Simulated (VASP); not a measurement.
# YN in VASP: further runs

Runs on YN. Level: PBEsol. Tasks: single point, relaxation of the atoms.

Program: VASP 6.6.1. These are calculated values, not measurements. Logs are shortened: lines on timing, memory, paths and dates and some standing lists are left out, and cuts for length are marked.

## (1) The cell of the first run

The cell holds a slab with vacuum, 6 atoms: a = 3.434 Å, b = 3.434 Å, c = 24.009 Å, α = 90.00°, β = 90.00°, γ = 120.00°.

## (2) Single point, PBEsol

The input, INCAR:

```
  PREC = Accurate
  ENCUT = 520
  EDIFF = 1E-6
  ISMEAR = 0
  SIGMA = 0.05
  LREAL = False
  LASPH = True
  NELM = 100
  ALGO = Normal
  ISIF = 2
  LWAVE = False
  LCHARG = True
  LDIPOL = True
  IDIPOL = 3
  DIPOL = 0.5 0.5 0.499
  GGA = PS
  LELF = True
  LVHAR = True
  LVACPOTAV = True
  NBANDS = 33
```

The input, KPOINTS:

```
Automatic mesh
0
Gamma
  9 9 1
```

The input, POSCAR:

```
YN
1.0
    3.4339317263      0.0000000000      0.0000000000
   -1.7169658631      2.9738721098      0.0000000000
    0.0000000000      0.0000000000     24.0094837841
N Y
3 3
Direct
    0.3333333333      0.6666666667      0.3540267703
    0.0000000000      0.0000000000      0.4708053541
    0.6666666667      0.3333333333      0.5911319219
    0.6666666667      0.3333333333      0.4124160622
    0.3333333333      0.6666666667      0.5245779123
    0.0000000000      0.0000000000      0.6397454336
```

Potentials or basis: VASP PAW PBE potentials, release 64 (N, Y_sv).

Launch:

```
> cat potpaw_PBE.64/N/POTCAR potpaw_PBE.64/Y_sv/POTCAR > POTCAR
> mpirun -np 1 vasp_std > vasp.out
```

OUTCAR:

```text
PREC = Accurate
   ENCUT = 520
   EDIFF = 1E-6
   ISMEAR = 0
   LREAL = False
   LASPH = True
   NELM = 100
   ISIF = 2
   GGA = PS

 ion  position               nearest neighbor table
   1  0.333  0.667  0.354-   4 2.43   4 2.43   4 2.43
   2  0.000  0.000  0.471-   5 2.37   5 2.37   5 2.37   4 2.43   4 2.43   4 2.43
   3  0.667  0.333  0.591-   6 2.30   6 2.30   6 2.30   5 2.55   5 2.55   5 2.55
   4  0.667  0.333  0.412-   1 2.43   2 2.43   1 2.43   2 2.43   2 2.43   1 2.43   5 3.34   5 3.34
                             5 3.34
   5  0.333  0.667  0.525-   2 2.37   2 2.37   2 2.37   3 2.55   3 2.55   3 2.55   4 3.34   4 3.34
                             4 3.34   6 3.40   6 3.40   6 3.40
   6  0.000  0.000  0.640-   3 2.30   3 2.30   3 2.30   5 3.40   5 3.40   5 3.40

  LATTYP: Found a hexagonal cell.
 ALAT       =     3.4339317263
 C/A-ratio  =     6.9918349279

  Lattice vectors:

 A1 = (   3.4339317263,   0.0000000000,   0.0000000000)
 A2 = (  -1.7169658631,   2.9738721098,   0.0000000000)
 A3 = (   0.0000000000,   0.0000000000,  24.0094837841)

Analysis of symmetry for initial positions (statically):
=====================================================================
 Subroutine PRICEL returns:
 Original cell was already a primitive cell.

 Routine SETGRP: Setting up the symmetry group for a
 hexagonal supercell.

 Subroutine GETGRP returns: Found  6 space group operations
 (whereof  6 operations were pure point group operations)
 out of a pool of 24 trial point group operations.

The static configuration has the point symmetry C_3v.

Analysis of symmetry for dynamics (positions and initial velocities):
=====================================================================
 Subroutine PRICEL returns:
 Original cell was already a primitive cell.

 Routine SETGRP: Setting up the symmetry group for a
 hexagonal supercell.

 Subroutine GETGRP returns: Found  6 space group operations
 (whereof  6 operations were pure point group operations)
 out of a pool of 24 trial point group operations.

The dynamic configuration has the point symmetry C_3v.

 Subroutine INISYM returns: Found  6 space group operations
 (whereof  6 operations are pure point group operations),
 and found     1 'primitive' translations

----------------------------------------------------------------------------------------

                                     Primitive cell

  volume of cell :     245.1866

  direct lattice vectors                    reciprocal lattice vectors
     3.433931726  0.000000000  0.000000000     0.291211381  0.168130969  0.000000000
    -1.716965863  2.973872110  0.000000000     0.000000000  0.336261938  0.000000000
[... 93 lines left out ...]
   EMIN   =  10.00;   EMAX   =-10.00  energy-range for DOS
   EFERMI =   0.00;   METHOD = LEGACY
   ISMEAR =     0;   SIGMA  =   0.05  broadening in eV -4-tet -1-fermi 0-gaus
   EFERMI_NEDOS =   21; number of points for ismear=-14 and -15
   IALGO  =     38    algorithm
   IMIX   =      4    mixing-type and parameters
     AMIX     =   0.40;   BMIX     =  1.00
     AMIX_MAG =   1.60;   BMIX_MAG =  1.00
  volume/ion in A,a.u.               =      40.86       275.77
  Fermi-wavevector in a.u.,A,eV,Ry     =   0.950582  1.796340 12.294312  0.903606
  Thomas-Fermi vector in A             =   2.078972
   LORBIT       =      0    0 simple, 1 ext, 2 COOP (PROOUT), +10 PAW based schemes
   GGA     = PS    functional components
   LHFCALC =     F    Hartree Fock is set to
   AEXX    =    0.0000 exact exchange contribution
   IVDW    =     0    specifies the selected vdW correction
   LEPSILON=     F    determine dielectric tensor
   LRPA    =     F    only Hartree local field effects (RPA)
 non-spin polarized calculation
 Gauss-broadening in eV      SIGMA  =   0.05
  energy-cutoff  :      520.00
  volume of cell :      245.19
 maximum number of plane-waves:      6641
 NGX is ok and might be reduce to    28
   NGX = 13   NGY = 13   NGZ = 89

 dipolmoment           0.000000      0.000000      0.183971 electrons x Angstroem

 number of electron      48.0000001 magnetization

 dipolmoment           0.000000      0.000000     -0.209399 electrons x Angstroem

 Free energy of the ion-electron system (eV)
  ---------------------------------------------------
  ext. energy  EPLUGINS =         0.00000000
  ---------------------------------------------------
  free energy    TOTEN  =       -50.86929483 eV

  energy without entropy =      -50.85665192  energy(sigma->0) =      -50.86297338

 E-fermi :  -2.1972     XC(G=0):  -4.9093

 val. band max:       -2.2130599859   @ k =   0.2222   0.1111   0.0000
 cond. band min:      -2.1785295342   @ k =   0.3333  -0.0000   0.0000
 fundamental gap:      0.0345304517
 Fermi energy:        -2.1972415327

 k-point     1 :       0.0000    0.0000    0.0000
  band No.  band energies     occupation
      1     -45.0007      2.00000
      2     -43.8596      2.00000
      3     -42.8387      2.00000
      4     -25.3457      2.00000
      5     -24.7386      2.00000
      6     -24.7386      2.00000
[... 421 lines left out ...]
     32       3.1821      0.00000
     33       3.8166      0.00000

------------------------ aborting loop because EDIFF is reached ----------------------------------------

  FORCE on cell =-STRESS in cart. coord.  units (eV):
  Direction    XX          YY          ZZ          XY          YZ          ZX
  --------------------------------------------------------------------------------------
  -------------------------------------------------------------------------------------
  Total        0.0392508      0.0392508     -1.9912208      0.0000000      0.0000000      0.0000000
  in kB        0.2564855      0.2564855    -13.0116758      0.0000000      0.0000000      0.0000000
  external PRESSURE =      -4.1662350 kB  Pullay stress =       0.0000000 kB

 VOLUME and BASIS-vectors are now :
 -----------------------------------------------------------------------------
  energy-cutoff  :      520.00
  volume of cell :      245.19
      direct lattice vectors                 reciprocal lattice vectors
     3.433931726  0.000000000  0.000000000     0.291211381  0.168130969  0.000000000
    -1.716965863  2.973872110  0.000000000     0.000000000  0.336261938  0.000000000
     0.000000000  0.000000000 24.009483784     0.000000000  0.000000000  0.041650208

 POSITION                                       TOTAL-FORCE (eV/Angst)
 -----------------------------------------------------------------------------------
     -0.00000      1.98258      8.50000         0.000000     -0.000000      2.418916
      0.00000      0.00000     11.30379        -0.000000      0.000000      1.053523
      1.71697      0.99129     14.19277         0.000000     -0.000000      0.015868
      1.71697      0.99129      9.90190        -0.000000      0.000000     -3.458411
     -0.00000      1.98258     12.59484        -0.000000      0.000000     -0.016352
      0.00000      0.00000     15.35996        -0.000000      0.000000     -0.013545
 -----------------------------------------------------------------------------------
    total drift:                               -0.000000      0.000000     -0.000103

  FREE ENERGIE OF THE ION-ELECTRON SYSTEM (eV)
  ---------------------------------------------------
  free  energy   TOTEN  =       -50.8692948315 eV

  energy  without entropy=      -50.8566519211  energy(sigma->0) =      -50.86297338

 vacuum level on the upper side and lower side of the slab         2.202         5.913
```

OSZICAR:

```text
N       E                     dE             d eps       ncg     rms          rms(c)
DAV:   1     0.343766075518E+03    0.34377E+03   -0.23093E+04   888   0.127E+03
DAV:   2    -0.196512363496E+02   -0.36342E+03   -0.34755E+03  1028   0.335E+02
DAV:   3    -0.611204305246E+02   -0.41469E+02   -0.40172E+02  1240   0.859E+01
[... 13 lines left out ...]
DAV:  82    -0.508692869691E+02   -0.38470E-05   -0.27078E-07   656   0.238E-03    0.886E-03
DAV:  83    -0.508692920160E+02   -0.50469E-05   -0.39634E-07   695   0.251E-03    0.221E-03
DAV:  84    -0.508692937148E+02   -0.16988E-05   -0.13048E-07   624   0.144E-03    0.189E-03
DAV:  85    -0.508692947378E+02   -0.10230E-05   -0.99556E-08   562   0.120E-03    0.647E-04
DAV:  86    -0.508692948315E+02   -0.93711E-07   -0.34369E-08   541   0.706E-04
   1 F= -.50869295E+02 E0= -.50862973E+02  d E =-.126429E-01
```

Run time: 10 min. Hardware: 1 thread of Intel Xeon Platinum 8488C (Sapphire Rapids), shared host; peak memory 0.42 GiB.

What came out:

* Free energy: -50.8693 eV
* Largest force: 3.458 eV/Å
* Band gap on the k mesh: zero (band 24 reaches -2.08 eV, above the bottom of band 25 at -2.21 eV)

Forces on the atoms (eV/Å):
```
N    0.000  0.000  2.419
N    0.000  0.000  1.054
N    0.000  0.000  0.016
Y    0.000  0.000 -3.458
Y    0.000  0.000 -0.016
Y    0.000  0.000 -0.014
```

Levels at points of the mesh, in eV from the Fermi level:
```tsv
k point	band 20	band 21	band 22	band 23	band 24	band 25	band 26	band 27	band 28	band 29
(0.00, 0.00, 0.00)	-2.46	-2.46	-1.01	-0.47	0.12	0.12	1.89	2.08	2.08	2.41
```

Caveat: the PAW data sets were made with another functional, which shifts forces and pressure a little.

## (3) Relaxation of the atoms, PBEsol

The input, INCAR:

```
ALGO = Normal
DIPOL = 0.5 0.5 0.500
EDIFF = 1E-7
EDIFFG = -0.03
ENCUT = 520
GGA = PS
GGA_COMPAT = F
IBRION = 2
IDIPOL = 3
ISIF = 2
ISMEAR = 0
LASPH = T
LCHARG = F
LDIPOL = T
LREAL = F
LWAVE = F
NELM = 120
NELMDL = -8
NELMIN = 4
NSW = 90
PREC = Accurate
SIGMA = 0.05
```

The input, KPOINTS:

```
k-points
0
Gamma
  9 9 1
```

The input, POSCAR:

```
YN
1.0
    3.4339317263      0.0000000000      0.0000000000
   -1.7169658631      2.9738721098      0.0000000000
    0.0000000000      0.0000000000     24.0094837841
N Y
3 3
Selective dynamics
Direct
    0.3333333333      0.6666666667      0.3540267703  F F F
    0.0000000000      0.0000000000      0.4708053541  F F F
    0.6666666667      0.3333333333      0.5875839378  T T T
    0.6666666667      0.3333333333      0.4124160622  F F F
    0.3333333333      0.6666666667      0.5291946459  T T T
    0.0000000000      0.0000000000      0.6459732297  T T T
```

Potentials or basis: VASP PAW PBE potentials, release 64 (N, Y_sv).

Launch:

```
> cat potpaw_PBE.64/N/POTCAR potpaw_PBE.64/Y_sv/POTCAR > POTCAR
> mpirun -np 1 vasp_std > vasp.out
```

Run time: 16 min. Hardware: 1 thread of Intel Xeon 6975P-C (Granite Rapids), shared host; peak memory 0.45 GiB.

It converged, with:

```yaml
Free_energy: -50.8693 eV
Energy_gained_by_relaxing: 27.6 meV/atom
Ionic_steps: 7
Band_gap_on_the_k_mesh: zero (band 24 reaches -2.07 eV, above the bottom of band 25 at -2.20 eV)
```

The path:
```
step  energy change (eV)  largest force on free atoms (eV/Å)  pressure (GPa)
   1              0.0000                              1.1454           -1.54
   2             -0.1028                              0.6432           -1.29
   3             -0.1594                              0.1361           -0.73
   4             -0.1610                              0.1015           -0.68
   5             -0.1633                              0.1488           -0.51
   6             -0.1645                              0.0913           -0.48
   7             -0.1655                              0.0258           -0.42
```

Final structure:
```cif
data_structure
_symmetry_space_group_name_H-M 'P 1'
_symmetry_Int_Tables_number 1
_cell_length_a 3.4339
_cell_length_b 3.4339
_cell_length_c 24.0095
_cell_angle_alpha 90.000
_cell_angle_beta 90.000
_cell_angle_gamma 120.000
_cell_volume 245.19
loop_
_atom_site_label
_atom_site_type_symbol
_atom_site_fract_x
_atom_site_fract_y
_atom_site_fract_z
_atom_site_occupancy
N1 N 0.33333 0.66667 0.35403 1
N2 N 0.00000 0.00000 0.47081 1
N3 N 0.66667 0.33333 0.59132 1
Y1 Y 0.66667 0.33333 0.41242 1
Y2 Y 0.33333 0.66667 0.52449 1
Y3 Y 0.00000 0.00000 0.63984 1
```

Levels at points of the mesh, in eV from the Fermi level:
| k point | band 20 | band 21 | band 22 | band 23 | band 24 | band 25 | band 26 | band 27 | band 28 |
| --- | --- | --- | --- | --- | --- | --- | --- | --- | --- |
| (0.00, 0.00, 0.00) | -2.48 | -2.48 | -1.01 | -0.48 | 0.12 | 0.12 | 1.90 | 2.08 | 2.08 |

Caveat: the PAW data sets were made with another functional, which shifts forces and pressure a little.
